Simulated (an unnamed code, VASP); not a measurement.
**BaO: VASP beside the unnamed code**

Wanted: the spread between two codes on one cell, functional and k mesh. The cell comes out of the VASP series on this material, whose earlier steps may have relaxed, scaled or displaced it; both programs get it as it stands.

Calculated with the unnamed code; plane waves, with VASP 6.6.1 beside it; relaxation of cell and atoms at PBE and relaxation of cell and atoms at PBEsol with D3(BJ).

**1. The structure**

It takes space group Fm-3m (No. 225, cubic). Conventional cell: a = 5.614 Å, b = 5.614 Å, c = 5.614 Å, α = 90.00°, β = 90.00°, γ = 90.00°. Nearest to Ba lie 6 O at 2.81 Å. Nearest to O lie 6 Ba at 2.81 Å. Farther neighbours and most contacts between anions are not listed.

Structure file:

```cif
data_structure
_symmetry_space_group_name_H-M 'Fm-3m'
_symmetry_Int_Tables_number 225
_cell_length_a 5.6143
_cell_length_b 5.6143
_cell_length_c 5.6143
_cell_angle_alpha 90.000
_cell_angle_beta 90.000
_cell_angle_gamma 90.000
_cell_volume 176.97
loop_
_atom_site_label
_atom_site_type_symbol
_atom_site_symmetry_multiplicity
_atom_site_Wyckoff_symbol
_atom_site_fract_x
_atom_site_fract_y
_atom_site_fract_z
_atom_site_occupancy
Ba1 Ba 4 a 0.00000 0.00000 0.00000 1
O1 O 4 b 0.50000 0.00000 0.00000 1
```

**2. VASP: relaxation of cell and atoms, PBE**

The relaxed volume is the usual yardstick between codes: its relative difference is about their pressure difference at one cell divided by the bulk modulus.

Lines of VASP's logs that name or quote its potential files are left out.

Contents of INCAR:

```
SYSTEM = BaO
PREC = Accurate
ENCUT = 520
EDIFF = 1E-06
NELM = 100
ISMEAR = 0
SIGMA = 0.03
LREAL = .FALSE.
ALGO = Normal
GGA = PE
NBANDS = 14
LORBIT = 11
LWAVE = .FALSE.
LCHARG = .FALSE.
KPAR = 4
IBRION = 2
NSW = 50
ISIF = 3
EDIFFG = -0.006
```

Contents of POSCAR:

```
BaO
1.0
    0.0000000000      2.8071561521      2.8071561521
    2.8071561521      0.0000000000      2.8071561521
    2.8071561521      2.8071561521      0.0000000000
Ba O
1 1
Direct
    0.0000000000      0.0000000000      0.0000000000
    0.5000000000      0.5000000000      0.5000000000
```

Contents of KPOINTS:

```
Automatic mesh
0
Gamma
6 6 6
0 0 0
```

The projector-augmented-wave data sets are Ba_sv and O (PBE family, release 64).

Run with:

```console
$ mpirun -np 4 vasp_std
```

Numbers of over 12 decimals in the logs are rounded to 6 here.

Log:

```text
[banner, memory and clock lines left out]
running    4 mpi-ranks, on    1 nodes
 distrk:  each k-point on    1 cores,    4 groups
 distr:  one band on    1 cores,    1 groups

 POSCAR found type information on POSCAR BaO
 POSCAR found :  2 types and       2 ions
 LDA part: xc-table for (Slater+PW92), standard interpolation
 POSCAR, INCAR and KPOINTS ok, starting setup
 FFT: planning ... GRIDC
 FFT: planning ... GRID_SOFT
 FFT: planning ... GRID
 WAVECAR not read
 entering main loop
       N       E                     dE             d eps       ncg     rms          rms(c)
DAV:   1     0.825733966229E+02    0.82573E+02   -0.78485E+03   448   0.105E+03
DAV:   2    -0.103291222132E+02   -0.92903E+02   -0.82372E+02   654   0.207E+02
DAV:   3    -0.143712399855E+02   -0.40421E+01   -0.40160E+01   552   0.447E+01
DAV:   4    -0.144168606894E+02   -0.45621E-01   -0.45595E-01   564   0.499E+00
DAV:   5    -0.144177795152E+02   -0.91883E-03   -0.91881E-03   522   0.551E-01    0.941E+00
DAV:   6    -0.120805866423E+02    0.23372E+01   -0.97228E+00   454   0.228E+01    0.625E+00
DAV:   7    -0.118331028269E+02    0.24748E+00   -0.78711E-01   504   0.695E+00    0.208E+00
DAV:   8    -0.118084388800E+02    0.24664E-01   -0.11252E-01   532   0.346E+00    0.559E-01
DAV:   9    -0.118081572710E+02    0.28161E-03   -0.10714E-02   522   0.961E-01    0.174E-01
DAV:  10    -0.118095425613E+02   -0.13853E-02   -0.28486E-03   460   0.435E-01    0.495E-02
DAV:  11    -0.118095018606E+02    0.40701E-04   -0.16188E-04   544   0.118E-01    0.268E-02
DAV:  12    -0.118095095206E+02   -0.76600E-05   -0.30583E-05   478   0.463E-02    0.422E-03
DAV:  13    -0.118095093624E+02    0.15821E-06   -0.41854E-07   398   0.569E-03
   1 F= -.11809509E+02 E0= -.11809509E+02  d E =-.118095E+02
 curvature:   0.00 expect dE= 0.000E+00 dE for cont linesearch  0.000E+00
 trial: gam= 0.00000 g(F)=  0.156E-59 g(S)=  0.214E-05 ort = 0.000E+00 (trialstep = 0.100E+01)
 search vector abs. value=  0.214E-05
 reached required accuracy - stopping structural energy minimisation
```

From OUTCAR (step 2):

```text
ion  position               nearest neighbor table
   1  0.000  0.000  0.000-   2 2.81   2 2.81   2 2.81   2 2.81   2 2.81   2 2.81
   2  0.500  0.500  0.500-   1 2.81   1 2.81   1 2.81   1 2.81   1 2.81   1 2.81

  LATTYP: Found a face centered cubic cell.
 ALAT       =     5.6143123042

 Subroutine GETGRP returns: Found 48 space group operations
 (whereof 48 operations were pure point group operations)

The static configuration has the point symmetry O_h .

 Found     16 irreducible k-points:

   k-points           NKPTS =     16   k-points in BZ     NKDIM =     16   number of bands    NBANDS=     14

   dimension x,y,z NGX =    30 NGY =   30 NGZ =   30
   dimension x,y,z NGXF=    60 NGYF=   60 NGZF=   60

   ENCUT  =  520.0 eV  38.22 Ry    6.18 a.u.   7.38  7.38  7.38*2*pi/ulx,y,z

   NELECT =      16.0000    total number of electrons

 k-points in reciprocal lattice and weights: Automatic mesh
   0.00000000  0.00000000  0.00000000       0.005
   0.16666667  0.00000000  0.00000000       0.037
   0.33333333  0.00000000  0.00000000       0.037
   0.50000000  0.00000000  0.00000000       0.019
   0.16666667  0.16666667  0.00000000       0.028
   0.33333333  0.16666667  0.00000000       0.111
   0.50000000  0.16666667  0.00000000       0.111
  -0.33333333  0.16666667  0.00000000       0.111
  -0.16666667  0.16666667  0.00000000       0.056
[...]
-0.33333333  0.33333333  0.16666667       0.111
  -0.33333333  0.50000000  0.16666667       0.056

 average (electrostatic) potential at core
       1 -36.2003       2 -71.0031

 E-fermi :   1.8299

 k-point     1 :       0.0000    0.0000    0.0000
  band No.  band energies     occupation
    ...
      4      -8.9029      2.00000
      5      -8.9029      2.00000
      6       1.3611      2.00000
      7       1.3611      2.00000
      8       1.3611      2.00000
      9       4.9768      0.00000
     10       6.3020      0.00000
     11       6.3020      0.00000
     12       6.3020      0.00000
     13       8.4686      0.00000
    ...

 k-point     2 :       0.1667    0.0000    0.0000
  band No.  band energies     occupation
    ...
      4      -8.9316      2.00000
      5      -8.9316      2.00000
      6       0.8356      2.00000
      7       1.0529      2.00000
      8       1.0529      2.00000
      9       5.9303      0.00000
     10       6.2422      0.00000
     11       6.7837      0.00000
     12       6.7837      0.00000
     13       9.1040      0.00000
    ...

 k-point     3 :       0.3333    0.0000    0.0000
  band No.  band energies     occupation
    ...
      4      -8.9872      2.00000
      5      -8.9872      2.00000
      6       0.0755      2.00000
      7       0.5309      2.00000
      8       0.5309      2.00000
      9       6.2140      0.00000
     10       7.9341      0.00000
     11       7.9341      0.00000
     12       8.2705      0.00000
     13      10.5401      0.00000
    ...

  Total        0.0054319      0.0054319      0.0054319      0.0000000     -0.0000000      0.0000000
  in kB        0.1967130      0.1967130      0.1967130      0.0000000     -0.0000000      0.0000000
  external PRESSURE =       0.1967130 kB  Pullay stress =       0.0000000 kB

  energy-cutoff  :      520.00
  volume of cell :       44.24
      direct lattice vectors                 reciprocal lattice vectors
     0.000000000  2.807156152  2.807156152    -0.178116205  0.178116205  0.178116205
     2.807156152  0.000000000  2.807156152     0.178116205 -0.178116205  0.178116205
     2.807156152  2.807156152  0.000000000     0.178116205  0.178116205 -0.178116205

 POSITION                                       TOTAL-FORCE (eV/Angst)
 -----------------------------------------------------------------------------------
      0.00000      0.00000      0.00000         0.000000      0.000000      0.000000
      2.80716      2.80716      2.80716        -0.000000     -0.000000      0.000000
 -----------------------------------------------------------------------------------
    total drift:                                0.000000      0.000000      0.000000

  FREE ENERGIE OF THE ION-ELECTRON SYSTEM (eV)
  ---------------------------------------------------
  free  energy   TOTEN  =       -11.8095093624 eV

  energy  without entropy=      -11.8095093624  energy(sigma->0) =      -11.80950936

 reached required accuracy - stopping structural energy minimisation

 total charge
# of ion       s       p       d       tot
------------------------------------------
    1        2.014   5.623   0.318   7.954
    2        1.558   3.365   0.000   4.923
--------------------------------------------------
tot          3.572   8.988   0.318  12.877

[... 3 further parts left out ...]
```

CONTCAR:

```
BaO
   1.00000000000000
     0.0000000000000000    2.8071561521000001    2.8071561521000001
     2.8071561521000001    0.0000000000000000    2.8071561521000001
     2.8071561521000001    2.8071561521000001    0.0000000000000000
  Ba              O
     1     1
Direct
     0.0000000000000000    0.0000000000000000    0.0000000000000000
     0.5000000000000000    0.5000000000000000    0.5000000000000000
```

Harder data sets than Ba_sv exist (the GW ones), and pressures, volumes and forces can shift noticeably with them.

**3. The unnamed code: relaxation of cell and atoms, PBE**

The unnamed code runs on its default PAW (the set named soft_2) files.

The same cell, functional, mesh and smearing now go to the unnamed code, which takes its cutoff from its data sets.

Contents of input.yaml:

```yaml
crystal:
  lattice:
    - [0.0, 2.8071561521, 2.8071561521]
    - [2.8071561521, 0.0, 2.8071561521]
    - [2.8071561521, 2.8071561521, 0.0]
  atoms:
    - { symbol: Ba, position: [0.0, 0.0, 0.0] }
    - { symbol: O, position: [0.5, 0.5, 0.5] }
hamiltonian:
  xc: pbe
  pseudopotentials: { kind: paw }
kpoints:
  mp_grid: { grid: [6, 6, 6] }
scf:
  occupations: { method: gaussian, width: 0.03 }
relax:
  f_tol: 0.01
  max_steps: 60
  cell: { stress_tol: 0.05 }
output:
  forces: true
  stress: true
  write_density: true
  write_potential: true
  elf: true
  volumetric_format: npy
```

Run with:

```console
$ dft run input.yaml --threads 4 --pin off --max-ram 9216MiB --backend cpu --events-out ev --progress --plain --runs-dir out
```

Log:

```text
Engine: dft, aarch64-unknown-linux-gnu
Pseudopotentials: kind: paw
Pseudopotential: Ba, paw, valence charge 10, recommended cutoff 420 eV (normal), Ba.paw
Pseudopotential: O, paw, valence charge 6, recommended cutoff 420 eV (normal), O.paw
Functional definition: PBE
  parameter kappa = 0.804
  parameter beta = 0.066725
  exchange = pbe_x(kappa = kappa, mu = beta*pi^2/3)
  correlation = pbe_c(beta = beta)
Crystal: 2 atoms, lattice volume = 44.241 Å³
Basis set: ecut = 420 eV, 893 PW (Γ), exchange–correlation on 54×54×54 points (8 copies of the dense FFT grid, shifted against one another)
Bands: 12, of which v1, the nominal top of the filled ones, is band 8 counted from 1 (7 counted from 0)
Symmetry: 48 space group operations
Space group: Fm-3m (ITA 225), of the structure as read, at distance tolerance 3.5e-5 Å
k-points: 16 of 216
Non-local potential: Ba, projectors of the file, l = 0: 3, l = 1: 2, l = 2: 2, l = 3: 2
Non-local potential: O, projectors of the file, l = 0: 2, l = 1: 2, l = 2: 1
PAW form: soft (Blöchl's): semilocal exchange-correlation on the pseudo side does not see the compensation charge
PAW one-centre angular grid: Ba, 194 points (default); XC on 64 Gauss nodes
PAW one-centre angular grid: O, 110 points (default); XC on 64 Gauss nodes
Initial density: superposition of atomic densities (neutral atoms: chi_scale 0, normalization atom), corrected by the library's trained network
Initial wavefunctions: pseudopotential atomic-orbital guess
Functional: x = pbe(κ = 0.804, μ = 0.219515), c = pbe(β = 0.066725)
SCF iter   1: F=—  HF=-6519.541325 eV  |F-HF|=—  |Δ(HF+E_count)|=         —  Δρ=7.46e-4  dr2=1.58e-4  ethr=1.77e-3  ⟨swp⟩=8.2  Hψ=1552  notcnv=0
preconditioner: auto → none  [insulator: Δε(μ)=2.148 eV  Ē_g=13.134 eV  σ=0.030 eV  W_gap=1.00  n_scr=14 (ndim 8)  ℏωp=20.9 eV  f_vac=0.000  D(μ)=0.00/eV (n_scr^D=0)  ε∞_Penn≈3.5]
SCF iter   2: F=—  HF=-6519.541848 eV  |F-HF|=—  |Δ(HF+E_count)|=   5.23e-4  Δρ=1.28e-3  dr2=8.42e-4  ethr=9.85e-7  ⟨swp⟩=2.1  Hψ=459  notcnv=0
SCF iter   3: F=—  HF=-6519.541796 eV  |F-HF|=—  |Δ(HF+E_count)|=   5.18e-5  Δρ=8.52e-4  dr2=3.92e-4  ethr=9.85e-7  ⟨swp⟩=2.0  Hψ=218  notcnv=0
SCF iter   4: F=—  HF=-6519.541757 eV  |F-HF|=—  |Δ(HF+E_count)|=   3.92e-5  Δρ=2.32e-4  dr2=2.28e-5  ethr=9.85e-7  ⟨swp⟩=2.0  Hψ=240  notcnv=0
SCF iter   5: F=—  HF=-6519.541842 eV  |F-HF|=—  |Δ(HF+E_count)|=   8.54e-5  Δρ=6.01e-4  dr2=1.90e-4  ethr=1.42e-7  ⟨swp⟩=2.7  Hψ=334  notcnv=0
SCF iter   6: F=—  HF=-6519.541812 eV  |F-HF|=—  |Δ(HF+E_count)|=   3.06e-5  Δρ=2.64e-4  dr2=3.67e-5  ethr=1.42e-7  ⟨swp⟩=2.0  Hψ=248  notcnv=0
SCF iter   7: F=—  HF=-6519.541806 eV  |F-HF|=—  |Δ(HF+E_count)|=   5.98e-6  Δρ=1.15e-4  dr2=6.94e-6  ethr=1.42e-7  ⟨swp⟩=2.0  Hψ=221  notcnv=0
SCF iter   8: F=—  HF=-6519.541805 eV  |F-HF|=—  |Δ(HF+E_count)|=   1.21e-6  Δρ=3.91e-5  dr2=8.08e-7  ethr=4.34e-8  ⟨swp⟩=1.8  Hψ=210  notcnv=0
SCF iter   9: F=-6519.541804 eV  HF=-6519.541804 eV  |F-HF|=3.98e-8  |Δ(HF+E_count)|=   1.26e-7  Δρ=9.31e-6  dr2=4.66e-8  ethr=6.25e-10  ⟨swp⟩=6.6  Hψ=1128  notcnv=0
SCF 1 converged in 9 iterations: F = -6519.541804 eV  dr2 = 4.66e-8
  greatest PAW one-centre occupation: 0.955 electrons in one spin orbital (limit 2), on the Ba atom at site 0 (counted from 0), in its partial waves of l = 0
relax step   1: F+E_penalty+E_count = -6519.54180442 eV  Δ(F+E_penalty+E_count) = +0.000e0 eV  max|allowed force component| = 5.246e-29 eV/Å  Δτ_max = 0.0000 Å  P = -1.435 GPa  Ω = 44.241 Å³  (9 SCF iters, dr2 threshold 1.00e-7 eV, accepted)
[...]
relax step   2: F+E_penalty+E_count = -6519.53313346 eV  Δ(F+E_penalty+E_count) = +8.671e-3 eV  max|allowed force component| = 5.193e-29 eV/Å  Δτ_max = 0.0000 Å  P = +3.288 GPa  Ω = 41.541 Å³  energy of the carried Pulay correction = +4.798e-3 eV  (6 SCF iters, dr2 threshold 2.00e-7 eV, rejected (line search))
[...]
relax step   3: F+E_penalty+E_count = -6519.54745382 eV  Δ(F+E_penalty+E_count) = -5.649e-3 eV  max|allowed force component| = 3.977e-30 eV/Å  Δτ_max = 0.0000 Å  P = -0.098 GPa  Ω = 43.385 Å³  energy of the carried Pulay correction = +1.490e-3 eV  (7 SCF iters, accepted)
[...]
relax step   4: F+E_penalty+E_count = -6519.54758034 eV  Δ(F+E_penalty+E_count) = -1.265e-4 eV  max|allowed force component| = 3.951e-29 eV/Å  Δτ_max = 0.0000 Å  P = +0.003 GPa  Ω = 43.323 Å³  energy of the carried Pulay correction = +1.599e-3 eV  (6 SCF iters, accepted)
[...]
relax step   5: F+E_penalty+E_count = -6519.54638636 eV  Δ(F+E_penalty+E_count) = +1.194e-3 eV  max|allowed force component| = 5.667e-29 eV/Å  Δτ_max = 0.0000 Å  P = -0.058 GPa  Ω = 43.323 Å³  stress off target by 5.81e-2 GPa  SCF on the basis re-selected at this cell (its energy is not comparable with the rows above)  (6 SCF iters)
[...]
relax step   6: F+E_penalty+E_count = -6519.54645075 eV  Δ(F+E_penalty+E_count) = -6.439e-5 eV  max|allowed force component| = 9.236e-30 eV/Å  Δτ_max = 0.0000 Å  P = -0.002 GPa  Ω = 43.289 Å³  energy of the carried Pulay correction = +5.793e-5 eV  (6 SCF iters, accepted)
[...]
relax step   7: F+E_penalty+E_count = -6519.54620833 eV  Δ(F+E_penalty+E_count) = +2.424e-4 eV  max|allowed force component| = 4.536e-30 eV/Å  Δτ_max = 0.0000 Å  P = -0.004 GPa  Ω = 43.289 Å³  stress off target by 4.20e-3 GPa  SCF on the basis re-selected at this cell (its energy is not comparable with the rows above)  (7 SCF iters)
basis re-selected at this cell: Δ(F+E_penalty+E_count) = +2.424e-4 eV, ΔP = -0.002 GPa vs the last step (what re-selecting the basis moved, of the pressure what is left beyond the Pulay correction that the steps carried, after the strain that the cell walked since its last selection, with what the two solves' SCF thresholds leave and, on support functions, any second-order correction that the steps lacked; it is no m [...]
SCF converged after 7 iterations
Free energy (F): -6519.546208 eV
Harris-Foulkes:  -6519.546208 eV  (|F-HF|=1.09e-11)
Internal energy: -6519.546208 eV  (E = F + TS)
E sigma→0 (E₀):  -6519.546208 eV
Fermi energy:    9.384515 eV
--- Per-component energies (eV) ---
  E_band       = -18.447060
  E_kinetic    = 344.405407
  E_local      = -570.026194  (includes V_loc(G=0)·N_el)
  E_nonlocal   = 104.958619
  E_hartree    = 202.640677
  E_xc         = -243.807237
  E_vxc        = -232.285050  (∫ρ·V_xc dr)
  E_paw        = -5383.344656  (= ΣΔE_a)
  E_vpaw       = -70.783556  (= ΣTr[D̂ρ^β])
  E_aug_tail   = 0.002382  (compensation charges beyond the density's cutoff)
  E_ewald      = -974.375206
  E_smearing   = -0.000000  (= −TS)
  E_closure    = 0.000000  (closes the sum)
  Σ components = -6519.546208   (vs F -6519.546208, Δ=0.00e0)
--- Forces (eV/Å), atoms counted from 1 ---
  atom   1  Ba    -0.00000000     0.00000000     0.00000000
  atom   2  O      0.00000000    -0.00000000    -0.00000000
  max |Σ_I F_I| component: 7.76e-30 eV/Å
--- Stress (GPa, compression-positive) ---
       -0.004201      -0.000000      -0.000000
       -0.000000      -0.004201      -0.000000
       -0.000000      -0.000000      -0.004201
  P = ⅓ Tr σ = -0.0042 GPa (-0.042 kbar)
--- Band table (eV; the first three rows and the last of 16) ---
  k-point 0: bands = [... 4 lower, -2.0365, 7.9358, 7.9358, 7.9358, 11.8507, 13.0877, 13.0877, 13.0877]
  k-point 1: bands = [... 4 lower, -2.0662, 7.4464, 7.6502, 7.6502, 12.6946, 13.0265, 13.5364, 13.5364]
  k-point 2: bands = [... 4 lower, -2.1239, 6.7288, 7.1603, 7.1603, 12.9064, 14.6607, 14.6607, 15.0008]
  k-point 15: bands = [... 4 lower, -2.2334, 7.3094, 8.0910, 8.2191, 11.6322, 14.3326, 14.9664, 17.4871]
--- Relaxed structure (5 steps of the walk, 4 accepted, 2 SCFs on fresh bases) ---
  F+E_penalty+E_count = -6519.54620833 eV   max|allowed force component| = 4.536e-30 eV/Å   (the final SCF, on the basis selected at the relaxed cell)
  cell:  # Å, volume = 43.2887 Å³
    - [0, 2.786859, 2.786859]
    - [2.786859, 0, 2.786859]
    - [2.786859, 2.786859, 0]
  atoms:
    - { symbol: Ba, position: [0, 0, 0] }
    - { symbol: O, position: [0.5, 0.5, 0.5] }
```

The job ended after 2.4 s (4 threads of Arm Neoverse V1, shared host; peak memory 0.31 GiB; 6.9 s of CPU time).

**4. Comparison**

Known differences besides the PAW data sets themselves: both relaxations stop at a tolerance, which leaves soft axes loose, and VASP keeps its plane-wave basis; the cutoff is 420 eV in the unnamed code and 520 eV in VASP; VASP leaves aspherical gradient terms in its spheres out (LASPH is not set), the unnamed code keeps them; the unnamed code adds a Pulay correction to the stress that steers its cell, VASP none. Total energies have different zeros and are not compared.

The two programs side by side:

| quantity | unnamed code | VASP | difference |
| --- | --- | --- | --- |
| volume (Å³) | 43.29 | 44.24 | -2.15 % |
| edge a after relaxation, in the typed setting (Å) | 3.941 | 3.970 | -0.72 % |

The walks stopped with 0.00 GPa left in the unnamed code and 0.02 GPa in VASP; each walk ends within a tolerance, so the volume difference is uncertain by about these residues over the bulk modulus, most in soft cells.

A further unnamed-code single point at VASP's end cell gives -1.44 GPa where VASP has 0.02 GPa.

(Part 1 of 2 ends here.)

[Lines on the potential files, build, host, timing and source positions are cut from VASP's logs without a mark.]

[Logs are printed without paths, hosts, clocks, repeated set-up lines and the standing remarks that a program may print on its own settings, such as how far it seeks lower states.]

[Hosts, paths, dates, database ids (printed as entryN), source tags and the programs' standing remarks are cut or masked in the printed files.]
